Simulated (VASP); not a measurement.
# Which magnetic order does V4GaS8 take?, part 3 of 4

Aim: compare collinear orders of V4GaS8. The start is a cell from a database of measured crystal structures.

VASP 6.6.1, plane waves and PAW; the level of theory is named at each step.

Still holding for the runs below: The magnetic state follows from one typed start and may not be the lowest.

So far. Step 2 (Magnetic order, start order ferro): The largest moment at the end is 1.87 μB, and the moments of the cell sum to 6.85 μB.

### Step 3. Magnetic order, start order antiferro (continued)

Level of this step: PBE, DFT+U (V d 3.2 eV), spin-polarised, from moments of both signs; plane waves and PAW (V_sv, Ga_d, S) (VASP).

From OUTCAR (step 3):

```text
The static configuration has the point symmetry C_3v.

 Found     68 irreducible k-points:

   k-points           NKPTS =     68   k-points in BZ     NKDIM =     68   number of bands    NBANDS=     73

   NELECT =     113.0000    total number of electrons

atom =   1  type =  1  l = 2

 onsite density matrix

spin component  1

  0.5026  0.0538  0.0624  0.1677  0.1059
  0.0538  0.3474  0.1681  0.0287  0.0631
  0.0624  0.1681  0.3666  0.0066  0.2015
  0.1677  0.0287  0.0066  0.4925  0.0467
  0.1059  0.0631  0.2015  0.0467  0.3707

spin component  2

  0.1443  0.0035  0.0066 -0.0765  0.0005
  0.0035  0.2036 -0.0088  0.0111 -0.0524
  0.0066 -0.0088  0.1392  0.0120 -0.0684
 -0.0765  0.0111  0.0120  0.2249  0.0014
  0.0005 -0.0524 -0.0684  0.0014  0.2225

 occupancies and eigenvectors

  o =  0.0804  v =  0.0000  0.0000  0.0000  0.0000  0.0000  0.4850 -0.2651 -0.6425  0.3346 -0.4119      0.0000  0.0000  0.0000  0.0000  0.0000  0.0000  0.0000  0.0000  0.0000  0.0000
  o =  0.1071  v =  0.0000  0.0000  0.0000  0.0000  0.0000  0.7061  0.1527  0.4604  0.3929  0.3342      0.0000  0.0000  0.0000  0.0000  0.0000  0.0000  0.0000  0.0000  0.0000  0.0000
  o =  0.1272  v = -0.0634  0.4265 -0.7276 -0.0592  0.5303  0.0000  0.0000  0.0000  0.0000  0.0000      0.0000  0.0000  0.0000  0.0000  0.0000  0.0000  0.0000  0.0000  0.0000  0.0000
  o =  0.1912  v =  0.0000  0.0000  0.0000  0.0000  0.0000  0.0337  0.8189 -0.5019 -0.0249  0.2752      0.0000  0.0000  0.0000  0.0000  0.0000  0.0000  0.0000  0.0000  0.0000  0.0000
  o =  0.2695  v =  0.0000  0.0000  0.0000  0.0000  0.0000 -0.4944 -0.1225 -0.1044  0.7971  0.3070      0.0000  0.0000  0.0000  0.0000  0.0000  0.0000  0.0000  0.0000  0.0000  0.0000
  o =  0.2862  v =  0.0000  0.0000  0.0000  0.0000  0.0000  0.1435 -0.4698 -0.3353 -0.3124  0.7407      0.0000  0.0000  0.0000  0.0000  0.0000  0.0000  0.0000  0.0000  0.0000  0.0000
  o =  0.2871  v = -0.3328 -0.6679  0.0741  0.2209  0.6236  0.0000  0.0000  0.0000  0.0000  0.0000      0.0000  0.0000  0.0000  0.0000  0.0000  0.0000  0.0000  0.0000  0.0000  0.0000
  o =  0.3251  v =  0.6481 -0.3872 -0.1118 -0.6246  0.1657  0.0000  0.0000  0.0000  0.0000  0.0000      0.0000  0.0000  0.0000  0.0000  0.0000  0.0000  0.0000  0.0000  0.0000  0.0000
  o =  0.5498  v =  0.3762 -0.3422 -0.5165  0.6099 -0.3203  0.0000  0.0000  0.0000  0.0000  0.0000      0.0000  0.0000  0.0000  0.0000  0.0000  0.0000  0.0000  0.0000  0.0000  0.0000
  o =  0.7907  v = -0.5689 -0.3241 -0.4312 -0.4307 -0.4470  0.0000  0.0000  0.0000  0.0000  0.0000      0.0000  0.0000  0.0000  0.0000  0.0000  0.0000  0.0000  0.0000  0.0000  0.0000

atom =   2  type =  1  l = 2

 onsite density matrix

spin component  1

  0.3120 -0.0237 -0.1433  0.0458 -0.0042
 -0.0237  0.4811 -0.0897 -0.0485  0.1851
 -0.1433 -0.0897  0.3666 -0.1423 -0.1548
  0.0458 -0.0485 -0.1423  0.3588 -0.0166
 -0.0042  0.1851 -0.1548 -0.0166  0.5613

spin component  2

  0.2025  0.0106  0.0625 -0.0605  0.0341
  0.0106  0.2291 -0.0060 -0.0037 -0.0683
  0.0625 -0.0060  0.1392  0.0136  0.0284
 -0.0605 -0.0037  0.0136  0.1993  0.0127
  0.0341 -0.0683  0.0284  0.0127  0.1643

 occupancies and eigenvectors

  o =  0.0804  v =  0.0000  0.0000  0.0000  0.0000  0.0000  0.5992 -0.1572 -0.6425  0.3969 -0.2141      0.0000  0.0000  0.0000  0.0000  0.0000  0.0000  0.0000  0.0000  0.0000  0.0000
  o =  0.1071  v =  0.0000  0.0000  0.0000  0.0000  0.0000 -0.0636  0.4166 -0.4604 -0.0642  0.7786      0.0000  0.0000  0.0000  0.0000  0.0000  0.0000  0.0000  0.0000  0.0000  0.0000
  o =  0.1272  v =  0.4910  0.1620  0.7276  0.3989  0.2103  0.0000  0.0000  0.0000  0.0000  0.0000      0.0000  0.0000  0.0000  0.0000  0.0000  0.0000  0.0000  0.0000  0.0000  0.0000
  o =  0.1912  v =  0.0000  0.0000  0.0000  0.0000  0.0000  0.2214  0.3879  0.5019  0.7217  0.1668      0.0000  0.0000  0.0000  0.0000  0.0000  0.0000  0.0000  0.0000  0.0000  0.0000
  o =  0.2695  v =  0.0000  0.0000  0.0000  0.0000  0.0000  0.5131  0.6291  0.1044 -0.5047 -0.2746      0.0000  0.0000  0.0000  0.0000  0.0000  0.0000  0.0000  0.0000  0.0000  0.0000
  o =  0.2862  v =  0.0000  0.0000  0.0000  0.0000  0.0000 -0.5697  0.5055 -0.3353  0.2507 -0.4946      0.0000  0.0000  0.0000  0.0000  0.0000  0.0000  0.0000  0.0000  0.0000  0.0000
  o =  0.2871  v =  0.7065 -0.1427 -0.0741 -0.6888  0.0236  0.0000  0.0000  0.0000  0.0000  0.0000      0.0000  0.0000  0.0000  0.0000  0.0000  0.0000  0.0000  0.0000  0.0000  0.0000
  o =  0.3251  v =  0.1805  0.7345 -0.1118  0.0230 -0.6441  0.0000  0.0000  0.0000  0.0000  0.0000      0.0000  0.0000  0.0000  0.0000  0.0000  0.0000  0.0000  0.0000  0.0000  0.0000
  o =  0.5498  v = -0.4655  0.3571  0.5165 -0.6013  0.1657  0.0000  0.0000  0.0000  0.0000  0.0000      0.0000  0.0000  0.0000  0.0000  0.0000  0.0000  0.0000  0.0000  0.0000  0.0000
  o =  0.7907  v = -0.1026 -0.5351  0.4312 -0.0653 -0.7162  0.0000  0.0000  0.0000  0.0000  0.0000      0.0000  0.0000  0.0000  0.0000  0.0000  0.0000  0.0000  0.0000  0.0000  0.0000

atom =   3  type =  1  l = 2

 onsite density matrix

spin component  1

  0.1428  0.0137  0.0137 -0.0610  0.0037
  0.0137  0.2412 -0.0154  0.0270 -0.0453
  0.0137 -0.0154  0.1130  0.0267 -0.0079
 -0.0610  0.0270  0.0267  0.2100  0.0137
  0.0037 -0.0453 -0.0079  0.0137  0.1470

spin component  2

  0.5243 -0.0878  0.0368  0.0858 -0.1871
[...]
o =  0.2251  v =  0.2812 -0.7161 -0.0000 -0.4135  0.4870  0.0000  0.0000  0.0000  0.0000  0.0000      0.0000  0.0000  0.0000  0.0000  0.0000  0.0000  0.0000  0.0000  0.0000  0.0000
  o =  0.2575  v =  0.0000  0.0000  0.0000  0.0000  0.0000 -0.1714 -0.4813 -0.1855  0.8336  0.0990      0.0000  0.0000  0.0000  0.0000  0.0000  0.0000  0.0000  0.0000  0.0000  0.0000
  o =  0.3029  v =  0.0000  0.0000  0.0000  0.0000  0.0000 -0.2382  0.7614 -0.0000  0.4396 -0.4126      0.0000  0.0000  0.0000  0.0000  0.0000  0.0000  0.0000  0.0000  0.0000  0.0000
  o =  0.4069  v =  0.0000  0.0000  0.0000  0.0000  0.0000 -0.7706  0.0485  0.4459 -0.0840  0.4449      0.0000  0.0000  0.0000  0.0000  0.0000  0.0000  0.0000  0.0000  0.0000  0.0000
  o =  0.7119  v =  0.0000  0.0000  0.0000  0.0000  0.0000 -0.4396 -0.4126 -0.0000 -0.2382 -0.7614      0.0000  0.0000  0.0000  0.0000  0.0000  0.0000  0.0000  0.0000  0.0000  0.0000
  o =  0.7692  v =  0.0000  0.0000  0.0000  0.0000  0.0000 -0.3561  0.1267 -0.8756 -0.2194  0.2056      0.0000  0.0000  0.0000  0.0000  0.0000  0.0000  0.0000  0.0000  0.0000  0.0000

 E-fermi :   6.5070

 spin component 1
 k-point     1 :       0.0000    0.0000    0.0000
  band No.  band energies     occupation
    ...
     52       5.0505      1.00000
     53       5.3057      1.00000
     54       5.7124      1.00000
     55       5.8303      1.00000
     56       5.9816      0.99997
     57       6.8911      0.00046
     58       7.1341      0.00000
     59       7.4476      0.00000
     60       7.6886      0.00000
     61       8.2454      0.00000
    ...

 k-point     2 :       0.1667   -0.0000    0.0000
  band No.  band energies     occupation
    ...
     52       4.9990      1.00000
     53       5.2460      1.00000
     54       5.4855      1.00000
     55       5.7349      1.00000
     56       6.0005      0.99996
     57       6.9514      0.00014
     58       7.2401      0.00000
     59       7.3912      0.00000
     60       7.8775      0.00000
     61       8.2860      0.00000
    ...

 k-point     3 :      -0.0000    0.1667    0.0000
  band No.  band energies     occupation
    ...
     52       5.0318      1.00000
     53       5.2297      1.00000
     54       5.5506      1.00000
     55       5.7317      1.00000
     56       5.8409      1.00000
     57       6.9901      0.00006
     58       7.2785      0.00000
     59       7.4383      0.00000
     60       7.7857      0.00000
     61       8.3251      0.00000
    ...

 k-point     4 :       0.3333    0.0000   -0.0000
  band No.  band energies     occupation
    ...
     52       4.9412      1.00000
     53       5.1518      1.00000
     54       5.3813      1.00000
     55       5.5031      1.00000
     56       5.9693      0.99998
     57       7.0210      0.00003
     58       7.3326      0.00000
     59       7.4414      0.00000
     60       8.0641      0.00000
     61       8.1596      0.00000
    ...

  Total       14.4456532     13.1906764     11.9567436     -1.0868418     -0.4217058      0.7317056
  in kB      103.3485980     94.3701124     85.5421818     -7.7755966     -3.0170119      5.2348443
  external PRESSURE =      94.4202974 kB  Pullay stress =       0.0000000 kB

 POSITION                                       TOTAL-FORCE (eV/Angst)
 -----------------------------------------------------------------------------------
      0.00000     -1.63729      8.95208         0.442897     -1.482243      0.623892
      1.41793      0.81864      8.95208         1.505109      0.357562      0.623892
     -1.41793      0.81864      8.95208        -1.469953      0.848678      0.808060
      0.00000      0.00000      6.55001        -0.495180      0.285892     -1.877528
      0.00000      0.00000      0.00000        -0.089187      0.051492      0.115598
      0.00000      0.00000      2.32263        -0.098418      0.056822     -1.050441
      0.00000     -1.77389      4.78343         0.020330     -0.603009      0.229118
      1.53623      0.88695      4.78343         0.532387      0.283898      0.229118
     -1.53623      0.88695      4.78343        -0.437877      0.252809      0.187924
      0.00000      1.98547      7.65091         0.042555      1.517150     -0.349143
     -1.71947     -0.99273      7.65091        -1.292612     -0.795429     -0.349143
      1.71947     -0.99273      7.65091         1.490804     -0.860716      0.088715
      0.00000      0.00000     10.54749        -0.150854      0.087096      0.719935
 -----------------------------------------------------------------------------------
    total drift:                               -0.000327      0.000189     -0.009083

  FREE ENERGIE OF THE ION-ELECTRON SYSTEM (eV)
  ---------------------------------------------------
  free  energy   TOTEN  =       -71.9528868223 eV

  energy  without entropy=      -71.9528578574  energy(sigma->0) =      -71.95287234

 total charge
# of ion       s       p       d       tot
------------------------------------------
    1        2.264   6.256   2.985  11.504
    2        2.264   6.256   2.985  11.504
    3        2.261   6.253   3.008  11.521
    4        2.251   6.247   3.040  11.538
    5        0.841   0.767  10.046  11.654
    6        1.334   2.411   0.000   3.745
    7        1.332   2.422   0.000   3.754
    8        1.332   2.422   0.000   3.754
    9        1.332   2.420   0.000   3.752
   10        1.360   2.430   0.000   3.790
   11        1.360   2.430   0.000   3.790
   12        1.362   2.425   0.000   3.787
   13        1.360   2.408   0.000   3.768
--------------------------------------------------
tot         20.652  45.146  22.063  87.861

 magnetization (x)
# of ion       s       p       d       tot
------------------------------------------
    1        0.012   0.013   1.141   1.166
    2        0.012   0.013   1.141   1.166
    3       -0.013  -0.015  -1.325  -1.353
    4       -0.021  -0.021  -1.819  -1.861
    5       -0.001  -0.003   0.000  -0.004
    6       -0.002  -0.009   0.000  -0.011
    7        0.002   0.018   0.000   0.020
    8        0.002   0.018   0.000   0.020
    9       -0.001  -0.018   0.000  -0.019
   10        0.002   0.046   0.000   0.047
   11        0.002   0.046   0.000   0.047
   12       -0.001  -0.048   0.000  -0.050
   13       -0.000  -0.018   0.000  -0.018
--------------------------------------------------
tot         -0.008   0.020  -0.861  -0.848

[... 6 parts as in an earlier step ...]

[... 10 further parts left out ...]
```

The gap is read on the k-mesh alone, so it is an upper bound where the band edges lie off the mesh.

This step gave:

```
electronic cycles                                 : 33
free energy (TOTEN)                               : -71.9529 eV
Fermi energy                                      : 6.507 eV
moment of the cell, from the last line of the log : -1 μB
metallic                                          : no
gap on the k-mesh                                 : 0.7993 eV
least direct gap on the k-mesh                    : 0.8700 eV
```

Spin moment in the PAW sphere by atom:

| atom | spin moment in the PAW sphere (μB) |
| --- | --- |
| V1 | 1.17 |
| V2 | 1.17 |
| V3 | -1.35 |
| V4 | -1.86 |
| Ga5 | 0.00 |
| S6 | -0.01 |
| S7 | 0.02 |
| S8 | 0.02 |
| S9 | -0.02 |
| S10 | 0.05 |
| S11 | 0.05 |
| S12 | -0.05 |
| S13 | -0.02 |

Force by atom:

| atom | x (eV/Å) | y (eV/Å) | z (eV/Å) | size |
| --- | --- | --- | --- | --- |
| V1 | 0.44 | -1.48 | 0.62 | 1.67 |
| V2 | 1.51 | 0.36 | 0.62 | 1.67 |
| V3 | -1.47 | 0.85 | 0.81 | 1.88 |
| V4 | -0.50 | 0.29 | -1.88 | 1.96 |
| Ga5 | -0.09 | 0.05 | 0.12 | 0.15 |
| S6 | -0.10 | 0.06 | -1.05 | 1.06 |
| S7 | 0.02 | -0.60 | 0.23 | 0.65 |
| S8 | 0.53 | 0.28 | 0.23 | 0.65 |
| S9 | -0.44 | 0.25 | 0.19 | 0.54 |
| S10 | 0.04 | 1.52 | -0.35 | 1.56 |
| S11 | -1.29 | -0.80 | -0.35 | 1.56 |
| S12 | 1.49 | -0.86 | 0.09 | 1.72 |
| S13 | -0.15 | 0.09 | 0.72 | 0.74 |

Spin density in the ac plane of the conventional cell at fractional y = 0.032, with atoms of V and Ga and S within 0.2 Å of it.

Ten even steps from '_' (-1.5 e/Å³) to '@' (0.9 e/Å³), each cell a mean:
```
**************************************
**************************************
******************%%%%****************
****************##@@@@##**************
**************************************
**************************************
**************************************
**************************************
**************************************
**************************************
********##******************++++******
****************************++++++++**
**************************************
====++******************************++
__::==++************************++==::
--++********************************++
**************************************
**************************************
**************************************
**************************************
**************************************
**************************************
**************************************
**************************************
```
Columns run along a (6.8 Å), rows up along c (16.8 Å), edges of the conventional cell, whose origin can differ from the input's. Atoms in or near the plane, at fractional coordinates: V at (0.53, 0.87), V at (0.00, 0.39), Ga at (0.00, 0.00), S at (0.00, 0.14), S at (0.52, 0.62), S at (0.50, 0.12), S at (0.00, 0.63).

Valence density in the ac plane of the conventional cell at fractional y = 0.032, with atoms of V and Ga and S within 0.2 Å of it. It is the smooth field of the valence electrons, not physical close to the nuclei.

Ten steps, logarithmic in the rise over the least value, from '0' (0 e/Å³) to '9' (11 e/Å³), each cell a mean:
```
8742211110011112247
2211122222222221111
0000111368873111000
0001222379974222100
0013444333333444320
0013343211112344310
0001111111111111110
4321000123321000123
4443112344443211344
4543222454454222345
3335653233332245533
2235653111111356532
2222332110011233322
6632222100001222235
9962110000000011258
7632221000000122236
1234443210012344432
1124444210012344421
1112232111111222211
4432111233332111234
3443112354454211344
4432101344443101234
4421000123321000123
9852100000000001258
```
Columns run along a (6.8 Å), rows up along c (16.8 Å), edges of the conventional cell, whose origin can differ from the input's. Atoms in or near the plane, at fractional coordinates: V at (0.53, 0.87), V at (0.00, 0.39), Ga at (0.00, 0.00), S at (0.00, 0.14), S at (0.52, 0.62), S at (0.50, 0.12), S at (0.00, 0.63).

The largest moment at the end is 1.86 μB, and the moments of the cell sum to -1.00 μB.

### Step 4. Magnetic order, start order ferri

Input file INCAR:

```
SYSTEM = V4GaS8
PREC = Normal
ENCUT = 350
EDIFF = 1E-06
NELM = 150
ISMEAR = -1
SIGMA = 0.05
LREAL = .FALSE.
ALGO = Normal
GGA = PE
NBANDS = 73
ISPIN = 2
MAGMOM = 2 2 -2 2 0 0 0 0 0 0 0 0 0
LDAU = .TRUE.
LDAUTYPE = 2
LDAUL = 2 -1 -1
LDAUU = 3.2 0 0
LDAUJ = 0 0 0
LDAUPRINT = 1
LASPH = .TRUE.
LMAXMIX = 4
LORBIT = 11
LWAVE = .FALSE.
LCHARG = .FALSE.
KPAR = 4
AMIX = 0.2
BMIX = 1E-04
AMIX_MAG = 0.8
BMIX_MAG = 1E-04
```

Input file POSCAR:

```
V4GaS8
1.0
    3.3995000000      1.9627022401      5.5940000000
   -3.3995000000      1.9627022401      5.5940000000
    0.0000000000     -3.9254044802      5.5940000000
V Ga S
4 1 8
Direct
    0.3944000000      0.3944000000      0.8115000000
    0.8115000000      0.3944000000      0.3944000000
    0.3944000000      0.8115000000      0.3944000000
    0.3903000000      0.3903000000      0.3903000000
    0.0000000000      0.0000000000      0.0000000000
    0.1384000000      0.1384000000      0.1384000000
    0.1344000000      0.1344000000      0.5863000000
    0.5863000000      0.1344000000      0.1344000000
    0.1344000000      0.5863000000      0.1344000000
    0.6245000000      0.6245000000      0.1187000000
    0.1187000000      0.6245000000      0.6245000000
    0.6245000000      0.1187000000      0.6245000000
    0.6285000000      0.6285000000      0.6285000000
```

Input file KPOINTS:

```
Automatic mesh
0
Gamma
6 6 6
0 0 0
```

Potentials, in the order of the species: V_sv, Ga_d and S (PBE family, release 64).

Launch:

```bash
$ mpirun -np 4 vasp_std
```

What it wrote:

```text
[... set-up lines as in an earlier step ...]
 entering main loop
       N       E                     dE             d eps       ncg     rms          rms(c)
DAV:   1     0.123732107531E+04    0.12373E+04   -0.47246E+04 24427   0.133E+03
DAV:   2     0.986510296331E+02   -0.11387E+04   -0.10758E+04 20936   0.446E+02
DAV:   3    -0.712617626957E+02   -0.16991E+03   -0.16058E+03 25424   0.151E+02
DAV:   4    -0.821585223853E+02   -0.10897E+02   -0.10765E+02 24187   0.391E+01
[...]
DAV:  25    -0.718176899711E+02   -0.16273E-05   -0.14991E-06 15734   0.619E-03    0.562E-03
DAV:  26    -0.718176910420E+02   -0.10709E-05   -0.19306E-06 16987   0.824E-03    0.378E-03
DAV:  27    -0.718176914769E+02   -0.43491E-06   -0.88318E-07 12620   0.487E-03
   1 F= -.71817691E+02 E0= -.71817679E+02  d E =-.240672E-04  mag=     1.0001
```

Run time: 2.7 min. Hardware: 4 MPI ranks of Intel Xeon 6975P-C (Granite Rapids), shared host; peak memory 3.2 GiB; 11 min of CPU time.

OUTCAR, selected parts (step 4):

```text
  Total       11.8153283     12.9865020     11.2655127      1.0142662      0.4882393     -0.8458747
  in kB       84.5304540     92.9093868     80.5969058      7.2563687      3.4930125     -6.0516447
  external PRESSURE =      86.0122489 kB  Pullay stress =       0.0000000 kB

 POSITION                                       TOTAL-FORCE (eV/Angst)
 -----------------------------------------------------------------------------------
      0.00000     -1.63729      8.95208        -0.306909     -1.002609      0.755767
      1.41793      0.81864      8.95208         0.714831      0.767096      0.755767
     -1.41793      0.81864      8.95208        -1.445800      0.834733      1.065954
      0.00000      0.00000      6.55001         0.209223     -0.120795     -1.190618
      0.00000      0.00000      0.00000        -0.208981      0.120655     -0.027865
      0.00000      0.00000      2.32263        -0.018401      0.010624     -0.820655
      0.00000     -1.77389      4.78343        -0.079340     -0.623382      0.222476
      1.53623      0.88695      4.78343         0.500195      0.380402      0.222476
     -1.53623      0.88695      4.78343        -0.393273      0.227057      0.174608
      0.00000      1.98547      7.65091         0.573370      1.548647     -0.604861
     -1.71947     -0.99273      7.65091        -1.054483     -1.270876     -0.604861
      1.71947     -0.99273      7.65091         1.003334     -0.579275     -0.563637
      0.00000      0.00000     10.54749         0.506236     -0.292275      0.615449
 -----------------------------------------------------------------------------------
    total drift:                               -0.000029      0.000018     -0.008822

  FREE ENERGIE OF THE ION-ELECTRON SYSTEM (eV)
  ---------------------------------------------------
  free  energy   TOTEN  =       -71.8176914769 eV

  energy  without entropy=      -71.8176674098  energy(sigma->0) =      -71.81767944

 magnetization (x)
# of ion       s       p       d       tot
------------------------------------------
    1        0.008   0.007   0.743   0.758
    2        0.008   0.007   0.743   0.758
    3       -0.020  -0.022  -1.831  -1.873
    4        0.017   0.017   1.575   1.609
    5        0.000   0.004  -0.001   0.004
    6        0.001  -0.004   0.000  -0.003
    7       -0.000  -0.014   0.000  -0.014
    8       -0.000  -0.014   0.000  -0.014
    9       -0.005  -0.048   0.000  -0.053
   10       -0.001  -0.025   0.000  -0.026
   11       -0.001  -0.025   0.000  -0.026
   12       -0.003  -0.096   0.000  -0.099
   13       -0.000  -0.013   0.000  -0.013
--------------------------------------------------
tot          0.004  -0.224   1.228   1.007

[... 2 parts as in an earlier step ...]

[... 1 further part left out ...]
[key lines of the parts left out:]
E-fermi :   6.6355
```

The largest moment at the end is 1.87 μB, and the moments of the cell sum to 1.00 μB.

(Continued in part 4 of 4.)

[Lines on the potential files, build, host, timing and source positions are cut from VASP's logs without a mark.]

[Logs are printed without paths, hosts, clocks, repeated set-up lines and the standing remarks that a program may print on its own settings, such as how far it seeks lower states.]

[Hosts, paths, dates, database ids (printed as entryN), source tags and the programs' standing remarks are cut or masked in the printed files.]

[Runs that stopped without an error message from VASP are left out.]

[In band tables of VASP the shares of atoms and orbitals are scaled to a sum of 1 inside the atoms' spheres.]
